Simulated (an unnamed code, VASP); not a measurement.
# SiO2: VASP beside the unnamed code, part 2 of 2

Aim: how closely do two programs agree when they are given the same cell, functional and k mesh? The cell is taken from a series of runs on this material, whose earlier steps may have relaxed, scaled, displaced or heated it; both programs get it as it stands.

VASP 6.6.1 and the unnamed code.

So far: The starting structure; the unnamed code: relaxation of cell and atoms, PBEsol; VASP: relaxation of cell and atoms, PBEsol.

## 3. VASP: relaxation of cell and atoms, PBEsol (continued)

Level of this step: PBEsol; plane waves and PAW (Si, O) (VASP).

Numbers of over 12 decimals in the logs are rounded to 6 here.

Parts of OUTCAR (step 3):

```text
ion  position               nearest neighbor table
   1  0.500  0.500  0.500-   5 1.77   5 1.77   3 1.77   3 1.77   4 1.82   6 1.82
   2  0.000  0.000  0.000-   4 1.77   6 1.77   4 1.77   6 1.77   3 1.82   5 1.82
   3  0.694  0.694  0.000-   1 1.77   1 1.77   2 1.82
   4  0.194  0.806  0.500-   2 1.77   2 1.77   1 1.82
   5  0.306  0.306  0.000-   1 1.77   1 1.77   2 1.82
   6  0.806  0.194  0.500-   2 1.77   2 1.77   1 1.82

  LATTYP: Found a simple tetragonal cell.
 ALAT       =     4.1945640000
 C/A-ratio  =     0.6384582522

 Subroutine GETGRP returns: Found 16 space group operations
 (whereof  8 operations were pure point group operations)

The static configuration has the point symmetry D_2h.
 The point group associated with its full space group is D_4h.

 Found     50 irreducible k-points:

   k-points           NKPTS =     50   k-points in BZ     NKDIM =     50   number of bands    NBANDS=     22

   dimension x,y,z NGX =    36 NGY =   36 NGZ =   24
   dimension x,y,z NGXF=    72 NGYF=   72 NGZF=   48

   ENCUT  =  600.0 eV  44.10 Ry    6.64 a.u.   8.38  8.38  5.35*2*pi/ulx,y,z

   NELECT =      32.0000    total number of electrons

 k-points in reciprocal lattice and weights: Automatic mesh
   0.00000000  0.00000000  0.00000000       0.003
   0.16666667  0.00000000  0.00000000       0.014
   0.33333333  0.00000000  0.00000000       0.014
   0.50000000  0.00000000  0.00000000       0.007
   0.16666667  0.16666667  0.00000000       0.014
   0.33333333  0.16666667  0.00000000       0.028
   0.50000000  0.16666667  0.00000000       0.014
   0.33333333  0.33333333  0.00000000       0.014
   0.50000000  0.33333333  0.00000000       0.014
[...]
0.50000000  0.33333333  0.50000000       0.014
   0.50000000  0.50000000  0.50000000       0.003

 average (electrostatic) potential at core
       1 -81.0841       2 -81.0841       3 -66.8571       4 -66.8571       5 -66.8571
       6 -66.8571

 E-fermi :  10.6749

 k-point     1 :       0.0000    0.0000    0.0000
  band No.  band energies     occupation
    ...
     12       4.8643      2.00000
     13       5.4814      2.00000
     14       7.1245      2.00000
     15       7.1245      2.00000
     16       8.0054      2.00000
     17      13.3443      0.00000
     18      14.4502      0.00000
     19      16.2113      0.00000
     20      16.2113      0.00000
     21      18.8292      0.00000
    ...

 k-point     2 :       0.1667    0.0000    0.0000
  band No.  band energies     occupation
    ...
     12       4.9274      2.00000
     13       5.5277      2.00000
     14       6.5297      2.00000
     15       7.0762      2.00000
     16       7.7861      2.00000
     17      13.7919      0.00000
     18      14.6950      0.00000
     19      16.2750      0.00000
     20      16.2958      0.00000
     21      19.2747      0.00000
    ...

 k-point     3 :       0.3333    0.0000    0.0000
  band No.  band energies     occupation
    ...
     12       5.0969      2.00000
     13       5.2315      2.00000
     14       5.4862      2.00000
     15       6.9632      2.00000
     16       7.2704      2.00000
     17      14.7289      0.00000
     18      15.2952      0.00000
     19      16.4834      0.00000
     20      16.6510      0.00000
     21      19.1746      0.00000
    ...

  Total        0.0064446      0.0064446     -0.0036564      0.0000000      0.0000000      0.0000000
  in kB        0.2190286      0.2190286     -0.1242686      0.0000000      0.0000000      0.0000000
  external PRESSURE =       0.1045962 kB  Pullay stress =       0.0000000 kB

  energy-cutoff  :      600.00
  volume of cell :       47.14
      direct lattice vectors                 reciprocal lattice vectors
     4.191935791  0.000000000  0.000000000     0.238553272  0.000000000  0.000000000
    -0.000000000  4.191935791  0.000000000    -0.000000000  0.238553272  0.000000000
     0.000000000  0.000000000  2.682706480     0.000000000  0.000000000  0.372757887

 POSITION                                       TOTAL-FORCE (eV/Angst)
 -----------------------------------------------------------------------------------
      2.09597      2.09597      1.34135         0.000000      0.000000      0.000000
     -0.00000      4.19194      0.00000         0.000000      0.000000      0.000000
      2.90986      2.90986      0.00000         0.002400      0.002400      0.000000
      0.81389      3.37805      1.34135         0.002400     -0.002400     -0.000000
      1.28208      1.28208      0.00000        -0.002400     -0.002400     -0.000000
      3.37805      0.81389      1.34135        -0.002400      0.002400      0.000000
 -----------------------------------------------------------------------------------
    total drift:                               -0.002324     -0.002324     -0.000000

  FREE ENERGIE OF THE ION-ELECTRON SYSTEM (eV)
  ---------------------------------------------------
  free  energy   TOTEN  =       -48.9984751272 eV

  energy  without entropy=      -48.9984751272  energy(sigma->0) =      -48.99847513

 reached required accuracy - stopping structural energy minimisation

 total charge
# of ion       s       p       d       tot
------------------------------------------
    1        0.589   0.871   0.000   1.460
    2        0.589   0.871   0.000   1.460
    3        1.541   3.667   0.000   5.208
    4        1.541   3.667   0.000   5.208
    5        1.541   3.667   0.000   5.208
    6        1.541   3.667   0.000   5.208
--------------------------------------------------
tot          7.342  16.410   0.000  23.752

[... 3 further parts left out ...]
```

The run keeps the 16 symmetry operations of its start, so it cannot find a distortion of lower symmetry.

## 4. Comparison

Known differences besides the potentials themselves: fixed occupations in the unnamed code, narrow Gaussian smearing in VASP; the unnamed code makes its cores anew for this functional, VASP keeps those of its PBE data sets; the unnamed code adds a Pulay correction to the stress that steers its cell, VASP none. Total energies have different zeros and are not compared.

Compared:

| quantity | unnamed code | VASP | difference |
| --- | --- | --- | --- |
| volume (Å³) | 47.12 | 47.14 | -0.05 % |
| edge a after relaxation, in the typed setting (Å) | 4.195 | 4.192 | +0.06 % |
| edge c after relaxation, in the typed setting (Å) | 2.678 | 2.683 | -0.17 % |

## 5. Outcome

| Item | Value |
| --- | --- |
| difference in edge c after relaxation, in the typed setting (relaxation of cell and atoms, PBEsol) | -0.17 % |

What this shows: The difference in edge c after relaxation, in the typed setting is -0.17 % (relaxation of cell and atoms, PBEsol), within the 1.2 % picked in this series as the mark of a large difference, as far as the stopping tolerances let one tell. 1 further pair of this series is not shown here. Such differences can come from data sets, numerical settings and the points named under the comparisons, not from the functional's error against experiment.

What the underlying runs cost (cell relaxation, PBEsol, SiO2, 6 atoms, k-mesh 6×6×8, cutoff 600 eV), on shared hosts:

| program | hardware | wall time |
| --- | --- | --- |
| VASP | 2 MPI ranks of Intel Xeon Platinum 8581C at 2.10GHz (Emerald Rapids) | not given |
| unnamed code | 4 threads of Arm Neoverse V1 | 3.4 s |

[Lines on the potential files, build, host, timing and source positions are cut from VASP's logs without a mark.]

[Logs are printed without paths, hosts, clocks, repeated set-up lines and the standing remarks that a program may print on its own settings, such as how far it seeks lower states.]

[Hosts, paths, dates, database ids (printed as entryN), source tags and the programs' standing remarks are cut or masked in the printed files.]

[VASP runs that did not converge can be left out without a line of their own.]
